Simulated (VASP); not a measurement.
# ZnO (zincite): formation energy of a vacancy on the O site, part 8 of 8

How easily does a vacancy on the O site form in ZnO (zincite)? The host is relaxed first, then a supercell is run with and without the defect. The start is a cell from a database of measured crystal structures.

VASP 6.6.1, plane waves and PAW; the level of theory is named at each step.

So far. Step 8 (The defect cell, charge 1, spin collinear): Levels at the Fermi energy are partly filled: the carrier is shared among close levels or spread over a band.

## 9. The defect cell, charge 2

This step: PBEsol; plane waves and PAW (Zn, O) (VASP 6.6.1).

This cell carries charge +2, set by NELECT and balanced by a uniform background.

INCAR reads:

```
SYSTEM = Zn36O35
PREC = Normal
ENCUT = 400
EDIFF = 1E-05
NELM = 120
ISMEAR = 0
SIGMA = 0.05
LREAL = Auto
ALGO = Fast
GGA = PS
NELECT = 640
NBANDS = 376
LORBIT = 11
LWAVE = True
LCHARG = .FALSE.
NCORE = 8
IBRION = 2
NSW = 50
ISIF = 2
EDIFFG = -0.03
POTIM = 0.4
MAXMIX = 40
ISYM = 0
```

POSCAR reads:

```
Zn36O35
1.0
    9.7202283798      0.0000000000      0.0000000000
   -4.8601141899      8.4179647074      0.0000000000
    0.0000000000      0.0000000000     10.4408681818
Zn O
36 35
Direct
    0.2218742200      0.1092481400      0.4985961200
    0.2222222200      0.1111111100      0.9997829900
    0.2225967000      0.4472021400      0.5005910000
    0.2222222200      0.4444444400      0.9997829900
    0.2222222200      0.7777777800      0.4997829900
    0.2222222200      0.7777777800      0.9997829900
    0.5555555600      0.1111111100      0.4997829900
    0.5555555600      0.1111111100      0.9997829900
    0.5555555600      0.4444444400      0.4997829900
    0.5555555600      0.4444444400      0.9997829900
    0.5555555600      0.7777777800      0.4997829900
    0.5555555600      0.7777777800      0.9997829900
    0.8899124600      0.1142061400      0.4965369500
    0.8888888900      0.1111111100      0.9997829900
    0.8888888900      0.4444444400      0.4997829900
    0.8888888900      0.4444444400      0.9997829900
    0.8888888900      0.7777777800      0.4997829900
    0.8888888900      0.7777777800      0.9997829900
    0.1131638300      0.2257849600      0.2566068100
    0.1114569500      0.2212229900      0.7475675000
    0.1111111100      0.5555555600      0.2497829900
    0.1111111100      0.5555555600      0.7497829900
    0.1111111100      0.8888888900      0.2497829900
    0.1111111100      0.8888888900      0.7497829900
    0.4444444400      0.2222222200      0.2497829900
    0.4444444400      0.2222222200      0.7497829900
    0.4444444400      0.5555555600      0.2497829900
    0.4444444400      0.5555555600      0.7497829900
    0.4444444400      0.8888888900      0.2497829900
    0.4444444400      0.8888888900      0.7497829900
    0.7777777800      0.2222222200      0.2497829900
    0.7777777800      0.2222222200      0.7497829900
    0.7777777800      0.5555555600      0.2497829900
    0.7777777800      0.5555555600      0.7497829900
    0.7777777800      0.8888888900      0.2497829900
    0.7777777800      0.8888888900      0.7497829900
    0.1111111100      0.2222222200      0.9397220100
    0.1087942000      0.5568175400      0.4340661700
    0.1111111100      0.5555555600      0.9397220100
    0.1176550800      0.8916164700      0.4398536300
    0.1111111100      0.8888888900      0.9397220100
    0.4481034500      0.2250664100      0.4378033300
    0.4444444400      0.2222222200      0.9397220100
    0.4424539800      0.5552262300      0.4417073400
    0.4444444400      0.5555555600      0.9397220100
    0.4444444400      0.8888888900      0.4397220100
    0.4444444400      0.8888888900      0.9397220100
    0.7777159300      0.2208535300      0.4407371300
    0.7777777800      0.2222222200      0.9397220100
    0.7777777800      0.5555555600      0.4397220100
    0.7777777800      0.5555555600      0.9397220100
    0.7763189000      0.8889765500      0.4388109500
    0.7777777800      0.8888888900      0.9397220100
    0.2195227200      0.1062521100      0.1874100000
    0.2178371600      0.1035493300      0.6918829800
    0.2210347900      0.4435487900      0.1924470100
    0.2246774300      0.4452320500      0.6868448600
    0.2222222200      0.7777777800      0.1897220100
    0.2222222200      0.7777777800      0.6897220100
    0.5555555600      0.1111111100      0.1897220100
    0.5555555600      0.1111111100      0.6897220100
    0.5555555600      0.4444444400      0.1897220100
    0.5555555600      0.4444444400      0.6897220100
    0.5555555600      0.7777777800      0.1897220100
    0.5555555600      0.7777777800      0.6897220100
    0.8952989100      0.1118412200      0.1865019400
    0.8900037500      0.1044163300      0.6911678800
    0.8888888900      0.4444444400      0.1897220100
    0.8888888900      0.4444444400      0.6897220100
    0.8888888900      0.7777777800      0.1897220100
    0.8888888900      0.7777777800      0.6897220100
```

KPOINTS reads:

```
Automatic mesh
0
Gamma
2 2 1
0 0 0
```

The projector-augmented-wave data sets are Zn and O (PBE family, release 64).

Run with:

```sh
$ mpirun -np 8 vasp_std
```

Output:

```text
[... set-up lines as in an earlier step ...]
 entering main loop
       N       E                     dE             d eps       ncg     rms          rms(c)
DAV:   1     0.812074612391E+04    0.81207E+04   -0.23275E+05  3008   0.209E+03
DAV:   2     0.157186976925E+04   -0.65489E+04   -0.62574E+04  3008   0.589E+02
DAV:   3    -0.164841739040E+03   -0.17367E+04   -0.16461E+04  3096   0.253E+02
DAV:   4    -0.384788558597E+03   -0.21995E+03   -0.21600E+03  3360   0.954E+01
DAV:   5    -0.391638187599E+03   -0.68496E+01   -0.67993E+01  3304   0.174E+01BRMIX: very serious problems
 the old and the new charge density differ
 old charge density:   642.00000 new  640.00002
    0.580E+01
RMM:   6    -0.342805189377E+03    0.48833E+02   -0.18419E+02  3008   0.220E+01    0.443E+01
RMM:   7    -0.343666503712E+03   -0.86131E+00   -0.30398E+01  3008   0.129E+01    0.179E+01
RMM:   8    -0.343090750095E+03    0.57575E+00   -0.55399E+00  3008   0.533E+00    0.121E+01
RMM:   9    -0.343025171253E+03    0.65579E-01   -0.19077E+00  3008   0.357E+00    0.170E+00
[...]
5 F= -.34397788E+03 E0= -.34397690E+03  d E =-.347055E+00
   6 F= -.34406039E+03 E0= -.34406030E+03  d E =-.825037E-01
   7 F= -.34423165E+03 E0= -.34423165E+03  d E =-.253768E+00
   8 F= -.34420515E+03 E0= -.34420515E+03  d E =-.227268E+00
   9 F= -.34428359E+03 E0= -.34428359E+03  d E =-.305706E+00
  10 F= -.34434433E+03 E0= -.34434433E+03  d E =-.607373E-01
  11 F= -.34439733E+03 E0= -.34439733E+03  d E =-.113742E+00
  12 F= -.34442034E+03 E0= -.34442034E+03  d E =-.230124E-01
  13 F= -.34442675E+03 E0= -.34442675E+03  d E =-.294174E-01
  14 F= -.34443747E+03 E0= -.34443747E+03  d E =-.107228E-01
  15 F= -.34444186E+03 E0= -.34444186E+03  d E =-.151123E-01
  16 F= -.34444927E+03 E0= -.34444927E+03  d E =-.740861E-02
  17 F= -.34445101E+03 E0= -.34445101E+03  d E =-.915164E-02
  18 F= -.34445706E+03 E0= -.34445706E+03  d E =-.604414E-02
  19 F= -.34445817E+03 E0= -.34445817E+03  d E =-.715763E-02
  20 F= -.34446159E+03 E0= -.34446159E+03  d E =-.342402E-02
  21 F= -.34446176E+03 E0= -.34446176E+03  d E =-.359256E-02
  22 F= -.34446286E+03 E0= -.34446286E+03  d E =-.109727E-02
 trial-energy change:   -0.001097  1 .order   -0.001079   -0.002131   -0.000026
 step:   2.0076(harm=  2.0076)  dis= 0.00332  next Energy=  -344.462841 (dE=-0.108E-02)
 reached required accuracy - stopping structural energy minimisation
 writing wavefunctions
```

Wall time 25 min (8 MPI ranks of AMD EPYC 7R43, shared host); peak memory 1.4 GiB.

From OUTCAR (step 9):

```text
  Total      -31.0707634    -31.2834142    -32.8820941     -0.1744122     -0.0134865      0.0122796
  in kB      -58.2696385    -58.6684406    -61.6665806     -0.3270900     -0.0252925      0.0230289
  external PRESSURE =     -59.5348866 kB  Pullay stress =       0.0000000 kB

 POSITION                                       TOTAL-FORCE (eV/Angst)
 -----------------------------------------------------------------------------------
      1.97084      0.73408      5.37598        -0.007530     -0.007595      0.000280
      1.66109      0.91209     10.39849         0.002267     -0.002443     -0.006069
      0.00098      4.14078      5.37700        -0.015010     -0.001608     -0.004004
      0.00116      3.78421     10.39782         0.000521      0.009432     -0.006830
     -1.62404      6.54323      5.20191        -0.011712     -0.009848     -0.001467
     -1.60761      6.55274      0.00514         0.007633      0.004322      0.011911
      4.86233      0.94322      5.20207         0.001740      0.003592      0.001171
      4.86189      0.92293      0.00589        -0.001712     -0.012583      0.012840
      3.26082      3.75260      5.23584         0.000414     -0.000123      0.003301
      3.25280      3.74697      0.00352         0.006584      0.010811      0.008870
      1.62747      6.54339      5.20192         0.010590     -0.004257     -0.002976
      1.61112      6.55289      0.00556        -0.011030     -0.000044      0.011977
      7.75532      0.73588      5.37691         0.009597     -0.007233     -0.000433
      8.06502      0.91223     10.39781        -0.009796     -0.001046     -0.007017
[...]
-----------------------------------------------------------------------------------
    total drift:                                0.007290      0.001628     -0.039829

  FREE ENERGIE OF THE ION-ELECTRON SYSTEM (eV)
  ---------------------------------------------------
  free  energy   TOTEN  =      -344.4628599097 eV

  energy  without entropy=     -344.4628599097  energy(sigma->0) =     -344.46285991

[... 3 parts as in an earlier step ...]

[... 1 further part left out ...]
[key lines of the parts left out:]
E-fermi :   1.2866
```

The steps of the relaxation:

| step | energy less that of the first step (eV) | largest force (eV/Å) |
| --- | --- | --- |
| 1 | 0.0000 | 1.4207 |
| 2 | -0.5338 | 0.9235 |
| 3 | -0.6287 | 0.7710 |
| 4 | -0.7569 | 0.7472 |
| 5 | -0.9758 | 0.6342 |
| 6 | -1.0583 | 0.5670 |
| 7 | -1.2296 | 0.3634 |
| 8 | -1.2031 | 0.6377 |
| 9 | -1.2815 | 0.4746 |
| 10 | -1.3422 | 0.3671 |
| 11 | -1.3952 | 0.2083 |
| 12 | -1.4182 | 0.1573 |
| 13 | -1.4247 | 0.1614 |
| 14 | -1.4354 | 0.0974 |
| 15 | -1.4398 | 0.1702 |
| 16 | -1.4472 | 0.0911 |
| 17 | -1.4489 | 0.1098 |
| 18 | -1.4550 | 0.0702 |
| 19 | -1.4561 | 0.0734 |
| 20 | -1.4595 | 0.0379 |
| 21 | -1.4597 | 0.0533 |
| 22 | -1.4608 | 0.0207 |

The atoms that moved most (Å):

| atom | dx | dy | dz | length |
| --- | --- | --- | --- | --- |
| Zn19 | -0.001 | -0.030 | -0.543 | 0.544 |
| Zn13 | -0.340 | -0.225 | 0.193 | 0.451 |
| Zn1 | 0.345 | -0.186 | 0.170 | 0.427 |
| Zn3 | 0.011 | 0.376 | 0.150 | 0.405 |
| O66 | -0.072 | -0.015 | 0.033 | 0.081 |
| O40 | -0.069 | -0.027 | -0.024 | 0.078 |
| O67 | -0.038 | 0.056 | 0.016 | 0.070 |
| O57 | -0.018 | -0.011 | 0.061 | 0.065 |

The run ended after 22 ionic steps, 1.461 eV below its first step, once the forces on the free atoms met EDIFFG = -0.03.

The 4 first neighbours (Zn) lie 1.98 Å from the site in the perfect crystal and 2.42 Å on average after the relaxation (+22.3 %).

## 10. The series together

Times are for 8 MPI ranks of AMD EPYC 7R43, shared host. The runs compared:

| no. | charge | electrons | time | memory (GiB) |
| --- | --- | --- | --- | --- |
| 1 | 0 | 642 | 20 min | 1.5 |
| 2 | 1 | 641 | 24 min | 1.9 |
| 3 | 2 | 640 | 25 min | 1.4 |

## 11. Formation energies

This step: point defect, PBEsol; plane waves and PAW (VASP 6.6.1).

This step runs nothing: it gathers the runs above.

This step gave:

| Item | Value |
| --- | --- |
| formation energy of the neutral defect | 3.741 eV |
| gap of the perfect supercell, on its mesh | 0.6741 eV |
| dielectric constant in the correction | 12.14 |
| host formation enthalpy | -1.501 eV/atom |

Formation energy by charge state (O from its element; gap 0.67 eV):

| charge | at valence top (eV) | at conduction bottom (eV) | correction included (eV) |
| --- | --- | --- | --- |
| 0 | 3.74 | 3.74 | 0.00 |
| +1 | 3.40 | 4.08 | 0.12 |
| +2 | 2.81 | 4.16 | 0.49 |

Fermi level (eV), lowest formation energy (eV) and a bar from the least value:
```
     0.00       2.81 
     0.06       2.93 ####
     0.12       3.06 ########
     0.18       3.18 ############
     0.24       3.30 ################
     0.31       3.42 ####################
     0.37       3.55 ########################
     0.43       3.67 ############################
     0.49       3.74 ##############################
     0.55       3.74 ##############################
     0.61       3.74 ##############################
     0.67       3.74 ##############################
```

The formation energy is the energy of the relaxed defect cell less that of the perfect cell, with each removed atom booked to its reference and each added atom taken from it. For charge q, q times the Fermi level (the perfect cell's valence-band top plus E_F) and an image-charge term are added.

References, in eV an atom: O -5.126 (O2 molecule) and Zn -1.586 (crystal P6_3/mmc). They were run at the supercell's cutoff and functional, without U, and count both elements from their own phases.

By charge state:

| charge | formation energy, Fermi level at the valence-band top (eV) | of which image charge (eV) | shift of the far core potentials (eV) | moment (μB) | largest move from the displaced start (Å) |
| --- | --- | --- | --- | --- | --- |
| 0 | 3.741 | 0.000 | -0.034 | no spin | 0.24 |
| +1 | 3.404 | 0.123 | 0.029 | 0.50 | 0.20 |
| +2 | 2.812 | 0.493 | 0.058 | no spin | 0.54 |

The image-charge term is the point-charge Madelung energy over a dielectric constant of 12.14 (electrons and ions), scaled by 1 − (1 − 1/ε)/3. The potential shift aligns the single-particle levels and is not added to the energies; levels within 0.4 eV of an edge, or in cells whose shift exceeds 0.2 eV, are left out, since at this cell size they may be band states; some may be the defect's own.

Levels between neighbouring charges run, above the valence-band top: (+1/0) at 0.34 eV and (+2/+1) at 0.59 eV. The gap of the perfect cell on its mesh is 0.67 eV; a level outside it means that one of its two charges is never the lower one for a Fermi level in the gap.

## 12. Results

```yaml
formation_energy_at_charge_0: 3.741 eV
formation_energy_at_charge_plus_1: 3.404 eV
formation_energy_at_charge_plus_2: 2.812 eV
gap_of_the_perfect_supercell_on_its_mesh: 0.674 eV
host_formation_enthalpy: -1.50 eV/atom
```

A vacancy on the O site costs 3.74 eV at charge 0, 3.40 eV at charge +1 and 2.81 eV at charge +2 with the Fermi level at the valence-band top, with every exchanged atom at the energy of its element. At charge 0: The 4 first neighbours (Zn) lie 1.98 Å from the site in the perfect crystal and 1.77 Å on average after the relaxation (-10.5 %). At charge +1: The 4 first neighbours (Zn) lie 1.98 Å from the site in the perfect crystal and 2.16 Å on average after the relaxation (+9.3 %). At charge +2: The 4 first neighbours (Zn) lie 1.98 Å from the site in the perfect crystal and 2.42 Å on average after the relaxation (+22.3 %). With the Fermi level at the valence-band top the lowest of the charge states run is +2, and at the conduction-band bottom 0. Semilocal functionals make the gap too small, so transition levels near the band edges are uncertain. At charge +1 the unpaired carrier holds well under 1 μB and is spread over several levels, so that state is not a localised one at this level and the charge correction does not strictly apply between it and its neighbours. Semilocal functionals overbind O2, which shifts every energy that exchanges oxygen. At charge +1 the Fermi energy lies 0.4 eV above the perfect cell's conduction-band bottom, before alignment: the electron seems to fill the band on a coarse mesh, which would make that state too costly. Atoms lie up to 0.73 Å apart between the charge states, so they relaxed to different structures, or to copies of one under the host's symmetry, and each may be only a local minimum. The supercell of 72 atoms is small, so interactions between images remain.

Calculation against experiment:

| quantity | measured | PBEsol |
| --- | --- | --- |
| lattice constant a (Å) | 3.24945 | 3.240 (-0.3 %) |
| lattice constant c (Å) | 5.20574 | 5.220 (+0.3 %) |
| band gap (direct gap) (eV) | 3.4 | 0.67 (-2.73 eV) |

Measured values from arxiv:0808.0492 (2008) and arxiv:0805.4641 (2008).

Verdict: The lattice constant a is off by -0.3 %: good agreement. The lattice constant c is off by +0.3 %: good agreement. The band gap is off by -2.73 eV: a clear miss. Local and semilocal functionals usually give gaps below the measured ones. Zero-point and thermal motion shift the measured gap. The grades are ours: good and fair within 0.7 and 1.5 % for the lattice constant a and 0.8 and 2 % for the lattice constant c. Zero-point motion and thermal expansion (measured at up to 298 K) are not in the computed lattice constants.

[Lines on the potential files, build, host, timing and source positions are cut from VASP's logs without a mark.]

[Logs are printed without paths, hosts, clocks, repeated set-up lines and the standing remarks that a program may print on its own settings, such as how far it seeks lower states.]

[Hosts, paths, dates, database ids (printed as entryN), source tags and the programs' standing remarks are cut or masked in the printed files.]

[In band tables of VASP the shares of atoms and orbitals are scaled to a sum of 1 inside the atoms' spheres.]

[Runs that stopped without an error message from VASP are left out.]
